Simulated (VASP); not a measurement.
## TbCu2S2: equation of state with PBE

TbCu2S2:

```
Tb Cu S
1.0
     3.95395    0.00000    0.00000
    -1.97698    3.42422    0.00000
     0.00000    0.00000    6.37189
Tb Cu S
1 2 2
Direct
  0.00000 0.00000 0.00000
  0.33333 0.66667 0.32851
  0.66667 0.33333 0.67149
  0.33333 0.66667 0.72949
  0.66667 0.33333 0.27051
```

The cell comes from a database or a generator and needn't be the stable form of this composition.

```json
{
 "Program": "VASP 6.6.1",
 "Task": "equation of state",
 "Functional": "PBE",
 "Potentials or basis": "VASP PAW PBE potentials, release 64 (Tb, Cu, S)",
 "Cutoff": "520 eV",
 "k mesh": "8 × 8 × 4",
 "Occupations": "fermi-dirac, width 0.05 eV",
 "Spin": "collinear spin, ferromagnetic start",
 "Starting moments": "[6.0, 0.6, 0.6, 0.0, 0.0] μB"
}
```

```json
{
  "Equilibrium volume": "17.56 Å³/atom",
  "Bulk modulus at fixed shape and positions": "83 GPa",
  "Pressure derivative of the bulk modulus": "4.5"
}
```

Energy against volume, from the lowest point:
| volume (Å³/atom) | energy (meV/atom) |
| --- | --- |
| 16.219 | 31.08 |
| 16.564 | 16.53 |
| 16.909 | 6.81 |
| 17.254 | 1.45 |
| 17.599 | 0.00 |
| 17.944 | 2.02 |

All runs of the series together: 48 min on 1 thread of Intel(R) Xeon(R) Platinum 8559C (Emerald Rapids), with other jobs on the host.

Caveat: the magnetic or orbital state may not be the lowest; the cell was scaled at fixed shape and fractional positions, which overstates the stiffness of a crystal with free parameters, most of all of layers and chains; without U or exact exchange the f levels are misplaced, which can close gaps and shift moments and volumes. The state reached can hang on the start; a lower one may exist.
